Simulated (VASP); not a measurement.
# Pb2ClO2 (I4/mmm) in VASP: single point with PBEsol

Aim: the single point of Pb2ClO2 with PBEsol.

Everything below comes from runs of VASP 6.6.1. Logs are shortened: lines on timing, memory, paths and dates and some standing lists are left out, and cuts for length are marked.

## (1) The cell of the first run

Symmetry: I4/mmm, No. 139, tetragonal system. Conventional cell: a = 3.934 Å, b = 3.934 Å, c = 12.341 Å, α = 90.00°, β = 90.00°, γ = 90.00°. Within 3.1 Å of Pb (site symmetry 4mm) lie 4 O at 2.31 Å. Cl (site symmetry 4/mmm) has 10 Pb at 3.35 to 4.30 Å and 8 O at 3.66 Å and 4 Cl at 3.93 Å within 4.4 Å. O (site symmetry -4m2) has 4 Pb at 2.31 Å and 4 O at 2.78 Å within 3.1 Å.

## (2) Single point, PBEsol

INCAR reads:

```
SYSTEM = Pb2ClO2
  ALGO = Normal
  EDIFF = 1E-7
  ENCUT = 520
  GGA = PS
  ISIF = 2
  ISMEAR = 0
  LASPH = .TRUE.
  LCHARG = .TRUE.
  LELF = .TRUE.
  LREAL = .FALSE.
  LVHAR = .TRUE.
  LWAVE = .FALSE.
  NBANDS = 32
  NELM = 100
  PREC = Accurate
  SIGMA = 0.1
```

KPOINTS reads:

```
k-points
0
G
  12 12 12
  0 0 0
```

POSCAR reads:

```
Pb2ClO2
1.0
   -1.9669618767      1.9669618767      6.1707345906
    1.9669618767     -1.9669618767      6.1707345906
    1.9669618767      1.9669618767     -6.1707345906
Pb Cl O
2 1 2
Direct
    0.1517461251      0.1517461251      0.0000000000
    0.8482538749      0.8482538749      0.0000000000
    0.5000000000      0.5000000000      0.0000000000
    0.7500000000      0.2500000000      0.5000000000
    0.2500000000      0.7500000000      0.5000000000
```

Potentials or basis: VASP PAW PBE potentials, release 64 (Pb_d, Cl, O).

On the command line:

```
cat potpaw_PBE.64/Pb_d/POTCAR potpaw_PBE.64/Cl/POTCAR potpaw_PBE.64/O/POTCAR > POTCAR
mpirun -np 1 vasp_std > vasp.out
```

OUTCAR:

```text
SYSTEM = Pb2ClO2
   EDIFF = 1E-7
   ENCUT = 520
   GGA = PS
   ISIF = 2
   ISMEAR = 0
   LASPH = .TRUE.
   LREAL = .FALSE.
   NELM = 100
   PREC = Accurate

 ion  position               nearest neighbor table
   1  0.152  0.152  0.000-   4 2.31   5 2.31   4 2.31   5 2.31   3 3.35   3 3.35   3 3.35   3 3.35
                             2 3.69   2 3.69   2 3.69   2 3.69   2 3.75
   2  0.848  0.848  0.000-   4 2.31   5 2.31   4 2.31   5 2.31   3 3.35   3 3.35   3 3.35   3 3.35
                             1 3.69   1 3.69   1 3.69   1 3.69   1 3.75
   3  0.500  0.500  0.000-   1 3.35   1 3.35   1 3.35   2 3.35   2 3.35   2 3.35   1 3.35   2 3.35

   4  0.750  0.250  0.500-   2 2.31   1 2.31   2 2.31   1 2.31
   5  0.250  0.750  0.500-   2 2.31   1 2.31   2 2.31   1 2.31

  LATTYP: Found a body centered tetragonal cell.
 ALAT       =     3.9339237534
 C/A-ratio  =     3.1371907426

  Lattice vectors:

 A1 = (  -1.9669618767,   1.9669618767,   6.1707345906)
 A2 = (   1.9669618767,  -1.9669618767,   6.1707345906)
 A3 = (   1.9669618767,   1.9669618767,  -6.1707345906)

Analysis of symmetry for initial positions (statically):
=====================================================================
 Subroutine PRICEL returns:
 Original cell was already a primitive cell.

 Routine SETGRP: Setting up the symmetry group for a
 body centered tetragonal supercell.

 Subroutine GETGRP returns: Found 16 space group operations
 (whereof 16 operations were pure point group operations)
 out of a pool of 16 trial point group operations.

The static configuration has the point symmetry D_4h.

Analysis of symmetry for dynamics (positions and initial velocities):
=====================================================================
 Subroutine PRICEL returns:
 Original cell was already a primitive cell.

 Routine SETGRP: Setting up the symmetry group for a
 body centered tetragonal supercell.

 Subroutine GETGRP returns: Found 16 space group operations
 (whereof 16 operations were pure point group operations)
 out of a pool of 16 trial point group operations.

The dynamic configuration has the point symmetry D_4h.

 Subroutine INISYM returns: Found 16 space group operations
 (whereof 16 operations are pure point group operations),
 and found     1 'primitive' translations

----------------------------------------------------------------------------------------

                                     Primitive cell

  volume of cell :      95.4968

  direct lattice vectors                    reciprocal lattice vectors
    -1.966961877  1.966961877  6.170734591     0.000000000  0.254199131  0.081027630
     1.966961877 -1.966961877  6.170734591     0.254199131  0.000000000  0.081027630
     1.966961877  1.966961877 -6.170734591     0.254199131  0.254199131  0.000000000

  length of vectors
     6.768740166  6.768740166  6.768740166     0.266800815  0.266800815  0.359491859

  position of ions in fractional coordinates (direct lattice)
     0.151746125  0.151746125  0.000000000
     0.848253875  0.848253875  0.000000000
     0.500000000  0.500000000  0.000000000
     0.750000000  0.250000000  0.500000000
     0.250000000  0.750000000  0.500000000

  ion indices of the primitive-cell ions
   primitive index   ion index
                 1           1
                 2           2
                 3           3
                 4           4
                 5           5

----------------------------------------------------------------------------------------

 KPOINTS: k-points

Automatic generation of k-mesh.
 Grid dimensions read from file:
 generate k-points for:   12   12   12

 Generating k-lattice:

  Cartesian coordinates                     Fractional coordinates (reciprocal lattice)
     0.000000000  0.021183261  0.006752303     0.083333333  0.000000000  0.000000000
     0.021183261  0.000000000  0.006752303     0.000000000  0.083333333  0.000000000
     0.021183261  0.021183261  0.000000000     0.000000000  0.000000000  0.083333333

  Length of vectors
     0.022233401  0.022233401  0.029957655

  Shift w.r.t. Gamma in fractional coordinates (k-lattice)
     0.000000000  0.000000000  0.000000000

 Subroutine IBZKPT returns following result:
 ===========================================

 Found    163 irreducible k-points:

 Following reciprocal coordinates:
            Coordinates               Weight
  0.000000  0.000000  0.000000      1.000000
  0.083333  0.000000 -0.000000      8.000000
  0.166667  0.000000 -0.000000      8.000000
  0.250000  0.000000  0.000000      8.000000
  0.333333  0.000000  0.000000      8.000000
  0.416667  0.000000  0.000000      8.000000
[... 16 lines left out ...]
  0.500000  0.166667  0.000000     16.000000
 -0.416667  0.166667  0.000000     16.000000
 [... further k-points ...]
   k-points           NKPTS =    163   k-points in BZ     NKDIM =    163   number of bands    NBANDS=     32
   number of dos      NEDOS =    301   number of ions     NIONS =      5
   total plane-waves  NPLWV = 125000
   dimension x,y,z NGX =    50 NGY =   50 NGZ =   50
   dimension x,y,z NGXF=   100 NGYF=  100 NGZF=  100
   ions per type =               2   1   2
   NGX,Y,Z   is equivalent  to a cutoff of  12.28, 12.28, 12.28 a.u.
   NGXF,Y,Z  is equivalent  to a cutoff of  24.56, 24.56, 24.56 a.u.
 SYSTEM =  Pb2ClO2
   PREC   = accura    normal or accurate (medium, high low for compatibility)
   ISTART =      0    job   : 0-new  1-cont  2-samecut
   ICHARG =      2    charge: 1-file 2-atom 10-const
   ISPIN  =      1    spin polarized calculation?
   LNONCOLLINEAR =      F non collinear calculations
   LSORBIT =      F    spin-orbit coupling
   LASPH  =      T    aspherical Exc in radial PAW
   ENCUT  =  520.0 eV  38.22 Ry    6.18 a.u.  12.59 12.59 12.59*2*pi/ulx,y,z
   NELM   =    100;   NELMIN=  2; NELMDL= -5     # of ELM steps
   EDIFF  = 0.1E-06   stopping-criterion for ELM
   LREAL  =      F    real-space projection
   EDIFFG = 0.1E-05   stopping-criterion for IOM
   NSW    =      0    number of steps for IOM
   IBRION =     -1    ionic relax: 0-MD 1-quasi-New 2-CG
   NFREE  =      0    steps in history (QN), initial steepest desc. (CG)
   ISIF   =      2    stress and relaxation
   ISYM   =      2    0-nonsym 1-usesym 2-fastsym
   POTIM  = 0.5000    time-step for ionic-motion
   TEBEG  =    0.0;   TEEND  =   0.0 temperature during run
   PSTRESS=    0.0 pullay stress
   NELECT =      47.0000    total number of electrons
   NUPDOWN=      -1.0000    fix difference up-down
   EMIN   =  10.00;   EMAX   =-10.00  energy-range for DOS
   EFERMI =   0.00;   METHOD = LEGACY
   ISMEAR =     0;   SIGMA  =   0.10  broadening in eV -4-tet -1-fermi 0-gaus
   EFERMI_NEDOS =   21; number of points for ismear=-14 and -15
   IALGO  =     38    algorithm
   IMIX   =      4    mixing-type and parameters
     AMIX     =   0.40;   BMIX     =  1.00
     AMIX_MAG =   1.60;   BMIX_MAG =  1.00
  volume/ion in A,a.u.               =      19.10       128.89
  Fermi-wavevector in a.u.,A,eV,Ry     =   1.292542  2.442549 22.730761  1.670664
  Thomas-Fermi vector in A             =   2.424243
   LORBIT       =      0    0 simple, 1 ext, 2 COOP (PROOUT), +10 PAW based schemes
   GGA     = PS    functional components
   LHFCALC =     F    Hartree Fock is set to
   AEXX    =    0.0000 exact exchange contribution
   IVDW    =     0    specifies the selected vdW correction
   LEPSILON=     F    determine dielectric tensor
   LRPA    =     F    only Hartree local field effects (RPA)
 non-spin polarized calculation
 Gauss-broadening in eV      SIGMA  =   0.10
  energy-cutoff  :      520.00
  volume of cell :       95.50
 maximum number of plane-waves:      2607
   NGX = 25   NGY = 25   NGZ = 25

 number of electron      46.9999999 magnetization

 Free energy of the ion-electron system (eV)
  ---------------------------------------------------
  ext. energy  EPLUGINS =         0.00000000
  ---------------------------------------------------
  free energy    TOTEN  =       -25.57155606 eV

  energy without entropy =      -25.56012630  energy(sigma->0) =      -25.56584118

 E-fermi :   4.3462     XC(G=0): -10.3105

 val. band max:        4.3445032918   @ k =  -0.2500  -0.4167   0.0833
 cond. band min:       4.3506925675   @ k =  -0.3333   0.2500   0.0000
 fundamental gap:      0.0061892758
 Fermi energy:         4.3461695523

 k-point     1 :       0.0000    0.0000    0.0000
  band No.  band energies     occupation
      1     -13.7723      2.00000
      2     -13.0891      2.00000
      3     -11.0901      2.00000
      4     -11.0901      2.00000
      5     -11.0773      2.00000
      6     -11.0164      2.00000
[... 24 lines left out ...]
     31      12.0127      0.00000
     32      14.0809      0.00000

 k-point     2 :       0.0833    0.0000   -0.0000
  band No.  band energies     occupation
      1     -13.7557      2.00000
      2     -13.0974      2.00000
      3     -11.0892      2.00000
      4     -11.0874      2.00000
      5     -11.0721      2.00000
      6     -11.0131      2.00000
[... 24 lines left out ...]
     31      12.1979      0.00000
     32      14.3936      0.00000

 k-point     3 :       0.1667    0.0000   -0.0000
  band No.  band energies     occupation
      1     -13.7084      2.00000
      2     -13.1225      2.00000
      3     -11.0865      2.00000
      4     -11.0803      2.00000
      5     -11.0556      2.00000
      6     -11.0042      2.00000
[... 24 lines left out ...]
     31      12.6189      0.00000
     32      14.8911      0.00000

 k-point     4 :       0.2500    0.0000    0.0000
  band No.  band energies     occupation
      1     -13.6380      2.00000
      2     -13.1648      2.00000
      3     -11.0820      2.00000
      4     -11.0706      2.00000
      5     -11.0357      2.00000
      6     -10.9972      2.00000
[... 654 lines left out ...]
     31      13.5460      0.00000
     32      14.9987      0.00000

 k-point    23 :       0.5000    0.1667    0.0000
  band No.  band energies     occupation
      1     -13.3674      2.00000
      2     -13.3664      2.00000
      3     -11.0430      2.00000
      4     -11.0322      2.00000
      5     -11.0279      2.00000
      6     -11.0067      2.00000
[... 24 lines left out ...]
     31      13.5294      0.00000
     32      14.8907      0.00000

 k-point    24 :      -0.4167    0.1667    0.0000
  band No.  band energies     occupation
      1     -13.4427      2.00000
      2     -13.2964      2.00000
      3     -11.0444      2.00000
      4     -11.0308      2.00000
      5     -11.0244      2.00000
      6     -11.0092      2.00000
[... 24 lines left out ...]
     31      13.5397      0.00000
     32      14.8648      0.00000

 [... further k-points ...]
[... 5 lines left out ...]
  --------------------------------------------------------------------------------------
  -------------------------------------------------------------------------------------
  Total        0.0320188      0.0320188      0.0167193      0.0000000      0.0000000      0.0000000
  in kB        0.5371893      0.5371893      0.2805042      0.0000000      0.0000000      0.0000000
  external PRESSURE =       0.4516276 kB  Pullay stress =       0.0000000 kB

 VOLUME and BASIS-vectors are now :
 -----------------------------------------------------------------------------
  energy-cutoff  :      520.00
  volume of cell :       95.50
      direct lattice vectors                 reciprocal lattice vectors
    -1.966961877  1.966961877  6.170734591     0.000000000  0.254199131  0.081027630
     1.966961877 -1.966961877  6.170734591     0.254199131  0.000000000  0.081027630
     1.966961877  1.966961877 -6.170734591     0.254199131  0.254199131  0.000000000

 POSITION                                       TOTAL-FORCE (eV/Angst)
 -----------------------------------------------------------------------------------
      0.00000      0.00000      1.87277        -0.000000     -0.000000     -0.037129
      0.00000      0.00000     10.46870        -0.000000     -0.000000      0.037129
      0.00000      0.00000      6.17073         0.000000      0.000000      0.000000
      0.00000      1.96696      3.08537         0.000000      0.000000     -0.000000
      1.96696      0.00000      3.08537         0.000000      0.000000     -0.000000
 -----------------------------------------------------------------------------------
    total drift:                                0.000000      0.000000     -0.000000

  FREE ENERGIE OF THE ION-ELECTRON SYSTEM (eV)
  ---------------------------------------------------
  free  energy   TOTEN  =       -25.5715560552 eV

  energy  without entropy=      -25.5601263030  energy(sigma->0) =      -25.56584118
```

It took 12 min on 1 thread of Intel Xeon Platinum 8488C (Sapphire Rapids), shared host; peak memory 0.65 GiB.

Results:

```yaml
Free_energy: -25.5716 eV
Pressure: 0.0 GPa
Largest_force: 0.037 eV/Å
Band_gap_on_the_k_mesh: zero (an odd number of electrons rules out a gap without spin polarisation)
```

Forces in eV/Å, atoms in the order of the input:
```
Pb   0.000  0.000 -0.037
Pb   0.000  0.000  0.037
Cl   0.000  0.000  0.000
O    0.000  0.000  0.000
O    0.000  0.000  0.000
```

Levels at points of the mesh, in eV from the Fermi level:
```tsv
k point	band 21	band 22	band 23	band 24	band 25	band 26
(0.00, 0.00, 0.00)	-1.52	-1.25	-1.25	0.44	2.68	5.65
(0.50, 0.00, 0.00)	-1.53	-1.52	-0.36	0.19	4.08	5.63
(0.50, 0.50, 0.00)	-2.00	-0.69	-0.69	-0.68	3.48	4.89
(0.50, 0.50, 0.50)	-1.29	-1.29	-1.07	-0.48	3.26	5.37
```

Caveat: the PAW data sets were made with another functional, which shifts forces and pressure a little; spin-orbit coupling is left out, which moves the levels of the heavy elements; an odd number of electrons without spin polarisation forces a metal; a magnetic or distorted state may lie lower.
